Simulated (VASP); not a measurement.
# Y3Sn (Fm-3m) in VASP: notebook

The runs below take Y3Sn through single point, with PBEsol.

All numbers are computed with VASP 6.6.1; they aren't measurements. Logs are shortened: lines on timing, memory, paths and dates and some standing lists are left out, and cuts for length are marked.

## 1. The cell of the first run

It takes space group Fm-3m (No. 225, cubic). Conventional cell: a = 7.692 Å, b = 7.692 Å, c = 7.692 Å, α = 90.00°, β = 90.00°, γ = 90.00°. Y (site symmetry m-3m) has 8 Y at 3.33 Å and 6 Sn at 3.85 Å within 4.4 Å. Y (site symmetry -43m) has 10 Y at 3.33 to 3.85 Å and 4 Sn at 3.33 Å within 4.4 Å. Within 4.4 Å of Sn (site symmetry m-3m) lie 14 Y at 3.33 to 3.85 Å.

## 2. Single point, PBEsol

Input file INCAR:

```
SYSTEM = Y3Sn
ALGO = Normal
EDIFF = 1E-6
ENCUT = 520
GGA = PS
ISIF = 2
ISMEAR = 1
LASPH = .TRUE.
LCHARG = .FALSE.
LREAL = .FALSE.
LWAVE = .FALSE.
NBANDS = 32
NELM = 80
PREC = Accurate
SIGMA = 0.05
```

Input file KPOINTS:

```
k-points
0
G
  6 6 6
  0 0 0
```

Input file POSCAR:

```
Y3Sn
1.0
    0.0000000000      3.8460590000      3.8460590000
    3.8460590000      0.0000000000      3.8460590000
    3.8460590000      3.8460590000      0.0000000000
Y Sn
3 1
Direct
    0.0000000000      0.0000000000      0.0000000000
    0.2500000000      0.2500000000      0.2500000000
    0.7500000000      0.7500000000      0.7500000000
    0.5000000000      0.5000000000      0.5000000000
```

Potentials or basis: VASP PAW PBE potentials, release 64 (Y_sv, Sn_d).

Launch:

```console
cat potpaw_PBE.64/Y_sv/POTCAR potpaw_PBE.64/Sn_d/POTCAR > POTCAR
mpirun -np 1 vasp_std > vasp.out
```

OUTCAR:

```text
SYSTEM = Y3Sn
   EDIFF = 1E-6
   ENCUT = 520
   GGA = PS
   ISIF = 2
   ISMEAR = 1
   LASPH = .TRUE.
   LREAL = .FALSE.
   NELM = 80
   PREC = Accurate

 ion  position               nearest neighbor table
   1  0.000  0.000  0.000-   3 3.33   3 3.33   3 3.33   2 3.33   3 3.33   2 3.33   2 3.33   2 3.33
                             4 3.85   4 3.85   4 3.85   4 3.85   4 3.85   4 3.85
   2  0.250  0.250  0.250-   1 3.33   1 3.33   1 3.33   1 3.33   4 3.33   4 3.33   4 3.33   4 3.33
                             3 3.85   3 3.85   3 3.85   3 3.85   3 3.85   3 3.85
   3  0.750  0.750  0.750-   4 3.33   4 3.33   4 3.33   1 3.33   4 3.33   1 3.33   1 3.33   1 3.33
                             2 3.85   2 3.85   2 3.85   2 3.85   2 3.85   2 3.85
   4  0.500  0.500  0.500-   2 3.33   2 3.33   2 3.33   2 3.33   3 3.33   3 3.33   3 3.33   3 3.33
                             1 3.85   1 3.85   1 3.85   1 3.85   1 3.85   1 3.85

  LATTYP: Found a face centered cubic cell.
 ALAT       =     7.6921180000

  Lattice vectors:

 A1 = (   0.0000000000,   3.8460590000,   3.8460590000)
 A2 = (   3.8460590000,   0.0000000000,   3.8460590000)
 A3 = (   3.8460590000,   3.8460590000,   0.0000000000)

Analysis of symmetry for initial positions (statically):
=====================================================================
 Subroutine PRICEL returns:
 Original cell was already a primitive cell.

 Routine SETGRP: Setting up the symmetry group for a
 face centered cubic supercell.

 Subroutine GETGRP returns: Found 48 space group operations
 (whereof 48 operations were pure point group operations)
 out of a pool of 48 trial point group operations.

The static configuration has the point symmetry O_h .

Analysis of symmetry for dynamics (positions and initial velocities):
=====================================================================
 Subroutine PRICEL returns:
 Original cell was already a primitive cell.

 Routine SETGRP: Setting up the symmetry group for a
 face centered cubic supercell.

 Subroutine GETGRP returns: Found 48 space group operations
 (whereof 48 operations were pure point group operations)
 out of a pool of 48 trial point group operations.

The dynamic configuration has the point symmetry O_h .

 Subroutine INISYM returns: Found 48 space group operations
 (whereof 48 operations are pure point group operations),
 and found     1 'primitive' translations

----------------------------------------------------------------------------------------

                                     Primitive cell

  volume of cell :     113.7831

  direct lattice vectors                    reciprocal lattice vectors
     0.000000000  3.846059000  3.846059000    -0.130003206  0.130003206  0.130003206
     3.846059000  0.000000000  3.846059000     0.130003206 -0.130003206  0.130003206
     3.846059000  3.846059000  0.000000000     0.130003206  0.130003206 -0.130003206

  length of vectors
     5.439148799  5.439148799  5.439148799     0.225172158  0.225172158  0.225172158

  position of ions in fractional coordinates (direct lattice)
     0.000000000  0.000000000  0.000000000
     0.250000000  0.250000000  0.250000000
     0.750000000  0.750000000  0.750000000
     0.500000000  0.500000000  0.500000000

  ion indices of the primitive-cell ions
   primitive index   ion index
                 1           1
                 2           2
                 3           3
                 4           4

----------------------------------------------------------------------------------------

 KPOINTS: k-points

Automatic generation of k-mesh.
 Grid dimensions read from file:
 generate k-points for:    6    6    6

 Generating k-lattice:

  Cartesian coordinates                     Fractional coordinates (reciprocal lattice)
    -0.021667201  0.021667201  0.021667201     0.166666667  0.000000000  0.000000000
     0.021667201 -0.021667201  0.021667201     0.000000000  0.166666667  0.000000000
     0.021667201  0.021667201 -0.021667201     0.000000000  0.000000000  0.166666667

  Length of vectors
     0.037528693  0.037528693  0.037528693

  Shift w.r.t. Gamma in fractional coordinates (k-lattice)
     0.000000000  0.000000000  0.000000000

 Subroutine IBZKPT returns following result:
 ===========================================

 Found     16 irreducible k-points:

 Following reciprocal coordinates:
            Coordinates               Weight
  0.000000  0.000000  0.000000      1.000000
  0.166667  0.000000  0.000000      8.000000
  0.333333  0.000000  0.000000      8.000000
  0.500000  0.000000  0.000000      4.000000
  0.166667  0.166667  0.000000      6.000000
  0.333333  0.166667  0.000000     24.000000
[... 8 lines left out ...]
 -0.333333  0.333333  0.166667     24.000000
 -0.333333  0.500000  0.166667     12.000000
   k-points           NKPTS =     16   k-points in BZ     NKDIM =     16   number of bands    NBANDS=     32
   number of dos      NEDOS =    301   number of ions     NIONS =      4
   total plane-waves  NPLWV =  64000
   dimension x,y,z NGX =    40 NGY =   40 NGZ =   40
   dimension x,y,z NGXF=    80 NGYF=   80 NGZF=   80
   ions per type =               3   1
   NGX,Y,Z   is equivalent  to a cutoff of  12.23, 12.23, 12.23 a.u.
   NGXF,Y,Z  is equivalent  to a cutoff of  24.45, 24.45, 24.45 a.u.
 SYSTEM =  Y3Sn
   PREC   = accura    normal or accurate (medium, high low for compatibility)
   ISTART =      0    job   : 0-new  1-cont  2-samecut
   ICHARG =      2    charge: 1-file 2-atom 10-const
   ISPIN  =      1    spin polarized calculation?
   LNONCOLLINEAR =      F non collinear calculations
   LSORBIT =      F    spin-orbit coupling
   LASPH  =      T    aspherical Exc in radial PAW
   ENCUT  =  520.0 eV  38.22 Ry    6.18 a.u.  10.11 10.11 10.11*2*pi/ulx,y,z
   NELM   =     80;   NELMIN=  2; NELMDL= -5     # of ELM steps
   EDIFF  = 0.1E-05   stopping-criterion for ELM
   LREAL  =      F    real-space projection
   EDIFFG = 0.1E-04   stopping-criterion for IOM
   NSW    =      0    number of steps for IOM
   IBRION =     -1    ionic relax: 0-MD 1-quasi-New 2-CG
   NFREE  =      0    steps in history (QN), initial steepest desc. (CG)
   ISIF   =      2    stress and relaxation
   ISYM   =      2    0-nonsym 1-usesym 2-fastsym
   POTIM  = 0.5000    time-step for ionic-motion
   TEBEG  =    0.0;   TEEND  =   0.0 temperature during run
   PSTRESS=    0.0 pullay stress
   NELECT =      47.0000    total number of electrons
   NUPDOWN=      -1.0000    fix difference up-down
   EMIN   =  10.00;   EMAX   =-10.00  energy-range for DOS
   EFERMI =   0.00;   METHOD = LEGACY
   ISMEAR =     1;   SIGMA  =   0.05  broadening in eV -4-tet -1-fermi 0-gaus
   EFERMI_NEDOS =   21; number of points for ismear=-14 and -15
   IALGO  =     38    algorithm
   IMIX   =      4    mixing-type and parameters
     AMIX     =   0.40;   BMIX     =  1.00
     AMIX_MAG =   1.60;   BMIX_MAG =  1.00
  volume/ion in A,a.u.               =      28.45       191.96
  Fermi-wavevector in a.u.,A,eV,Ry     =   1.219218  2.303989 20.224972  1.486494
  Thomas-Fermi vector in A             =   2.354478
   LORBIT       =      0    0 simple, 1 ext, 2 COOP (PROOUT), +10 PAW based schemes
   GGA     = PS    functional components
   LHFCALC =     F    Hartree Fock is set to
   AEXX    =    0.0000 exact exchange contribution
   IVDW    =     0    specifies the selected vdW correction
   LEPSILON=     F    determine dielectric tensor
   LRPA    =     F    only Hartree local field effects (RPA)
 non-spin polarized calculation
 Methfessel and Paxton  Order N= 1 SIGMA  =   0.05
  energy-cutoff  :      520.00
  volume of cell :      113.78
 maximum number of plane-waves:      3119
   NGX = 21   NGY = 21   NGZ = 21

 number of electron      46.9999992 magnetization

 Free energy of the ion-electron system (eV)
  ---------------------------------------------------
  ext. energy  EPLUGINS =         0.00000000
  ---------------------------------------------------
  free energy    TOTEN  =       -25.79166874 eV

  energy without entropy =      -25.79276550  energy(sigma->0) =      -25.79203433

 E-fermi :   4.7442     XC(G=0): -10.1570

 val. band max:        4.7128607927   @ k =   0.5000   0.3333   0.0000
 cond. band min:       4.7620864478   @ k =   0.5000   0.3333   0.1667
 fundamental gap:      0.0492256550
 Fermi energy:         4.7442488689

 k-point     1 :       0.0000    0.0000    0.0000
  band No.  band energies     occupation
      1     -37.9716      2.00000
      2     -37.7608      2.00000
      3     -37.7575      2.00000
      4     -18.1253      2.00000
      5     -18.1253      2.00000
      6     -18.1253      2.00000
[... 24 lines left out ...]
     31       8.6496      0.00000
     32       8.6496      0.00000

 k-point     2 :       0.1667    0.0000    0.0000
  band No.  band energies     occupation
      1     -37.9663      2.00000
      2     -37.7628      2.00000
      3     -37.7609      2.00000
      4     -18.1483      2.00000
      5     -18.1461      2.00000
      6     -18.1461      2.00000
[... 24 lines left out ...]
     31       8.6409      0.00000
     32       8.6410      0.00000

 k-point     3 :       0.3333    0.0000    0.0000
  band No.  band energies     occupation
      1     -37.9551      2.00000
      2     -37.7702      2.00000
      3     -37.7649      2.00000
      4     -18.1793      2.00000
      5     -18.1793      2.00000
      6     -18.1541      2.00000
[... 24 lines left out ...]
     31       8.1840      0.00000
     32       8.1840      0.00000

 k-point     4 :       0.5000    0.0000    0.0000
  band No.  band energies     occupation
      1     -37.9490      2.00000
      2     -37.7749      2.00000
      3     -37.7664      2.00000
      4     -18.1934      2.00000
      5     -18.1934      2.00000
      6     -18.1451      2.00000
[... 374 lines left out ...]
     31       7.7398      0.00000
     32       8.3966      0.00000

 k-point    15 :      -0.3333    0.3333    0.1667
  band No.  band energies     occupation
      1     -37.9430      2.00000
      2     -37.7748      2.00000
      3     -37.7726      2.00000
      4     -18.2536      2.00000
      5     -18.1653      2.00000
      6     -18.1561      2.00000
[... 24 lines left out ...]
     31       7.6032      0.00000
     32       7.9946      0.00000

 k-point    16 :      -0.3333    0.5000    0.1667
  band No.  band energies     occupation
      1     -37.9409      2.00000
      2     -37.7771      2.00000
      3     -37.7724      2.00000
      4     -18.2721      2.00000
      5     -18.2125      2.00000
      6     -18.0888      2.00000
[... 24 lines left out ...]
     31       7.4962      0.00000
     32       7.8734      0.00000

------------------------ aborting loop because EDIFF is reached ----------------------------------------

  FORCE on cell =-STRESS in cart. coord.  units (eV):
  Direction    XX          YY          ZZ          XY          YZ          ZX
  --------------------------------------------------------------------------------------
  -------------------------------------------------------------------------------------
  Total       -2.1208263     -2.1208263     -2.1208263     -0.0000000     -0.0000000      0.0000000
  in kB      -29.8633044    -29.8633044    -29.8633044     -0.0000000     -0.0000000      0.0000000
  external PRESSURE =     -29.8633044 kB  Pullay stress =       0.0000000 kB

 VOLUME and BASIS-vectors are now :
 -----------------------------------------------------------------------------
  energy-cutoff  :      520.00
  volume of cell :      113.78
      direct lattice vectors                 reciprocal lattice vectors
     0.000000000  3.846059000  3.846059000    -0.130003206  0.130003206  0.130003206
     3.846059000  0.000000000  3.846059000     0.130003206 -0.130003206  0.130003206
     3.846059000  3.846059000  0.000000000     0.130003206  0.130003206 -0.130003206

 POSITION                                       TOTAL-FORCE (eV/Angst)
 -----------------------------------------------------------------------------------
      0.00000      0.00000      0.00000        -0.000000      0.000000     -0.000000
      1.92303      1.92303      1.92303        -0.000000     -0.000000     -0.000000
      5.76909      5.76909      5.76909         0.000000      0.000000      0.000000
      3.84606      3.84606      3.84606        -0.000000      0.000000     -0.000000
 -----------------------------------------------------------------------------------
    total drift:                               -0.000000      0.000000      0.000000

  FREE ENERGIE OF THE ION-ELECTRON SYSTEM (eV)
  ---------------------------------------------------
  free  energy   TOTEN  =       -25.7916687398 eV

  energy  without entropy=      -25.7927654967  energy(sigma->0) =      -25.79203433
```

Run time: 92 s. Hardware: 1 thread of Intel Xeon 8259CL, shared host; peak memory 0.28 GiB.

Results:

* Free energy: -25.7917 eV
* Pressure: -3.0 GPa
* Band gap on the k mesh: zero (an odd number of electrons rules out a gap without spin polarisation)

Levels at points of the mesh, in eV from the Fermi level:
```
           k point  band 19  band 20  band 21  band 22  band 23  band 24  band 25  band 26  band 27  band 28
(0.00, 0.00, 0.00)    -1.98    -1.98    -1.98    -1.19    -1.19    -0.53     0.41     0.41     0.41     3.33
(0.50, 0.00, 0.00)    -3.81    -2.14    -2.14    -0.24     0.05     0.05     0.44     0.44     0.45     1.69
(0.50, 0.50, 0.00)    -3.52    -1.68    -1.65    -1.35    -1.35     0.25     0.37     0.37     1.39     1.76
```

Caveat: the PAW data sets were made with another functional, which shifts forces and pressure a little; spin-orbit coupling is left out, which moves the levels of the heavy elements.

## 3. Single point, PBEsol

Input file INCAR:

```
ALGO = Normal
EDIFF = 1E-7
ENCUT = 520
GGA = PS
ISIF = 2
ISMEAR = 1
LASPH = T
LCHARG = T
LELF = T
LREAL = F
LVHAR = T
LWAVE = F
NBANDS = 32
NELM = 80
PREC = Accurate
SIGMA = 0.05
```

Input file KPOINTS:

```
k-points
0
Gamma
  6 6 6
```

POSCAR is that of step 2.

Potentials or basis: VASP PAW PBE potentials, release 64 (Y_sv, Sn_d).

Launch:

```console
cat potpaw_PBE.64/Y_sv/POTCAR potpaw_PBE.64/Sn_d/POTCAR > POTCAR
mpirun -np 1 vasp_std > vasp.out
```

Run time: 2 min. Hardware: 1 thread of Intel Xeon 8259CL, shared host; peak memory 0.28 GiB.

The run converged. Its results:

```yaml
Free_energy: -25.7917 eV
Pressure: -3.0 GPa
Band_gap_on_the_k_mesh: zero (an odd number of electrons rules out a gap without spin polarisation)
```

Levels at points of the mesh, in eV from the Fermi level:
| k point | band 21 | band 22 | band 23 | band 24 | band 25 | band 26 |
| --- | --- | --- | --- | --- | --- | --- |
| (0.00, 0.00, 0.00) | -1.98 | -1.19 | -1.19 | -0.53 | 0.41 | 0.41 |
| (0.50, 0.00, 0.00) | -2.14 | -0.24 | 0.05 | 0.05 | 0.44 | 0.44 |
| (0.50, 0.50, 0.00) | -1.65 | -1.35 | -1.35 | 0.25 | 0.37 | 0.37 |

Caveat: the PAW data sets were made with another functional, which shifts forces and pressure a little; spin-orbit coupling is left out, which moves the levels of the heavy elements.

The gap in the log of VASP goes by the Fermi energy; the results here count the filled bands.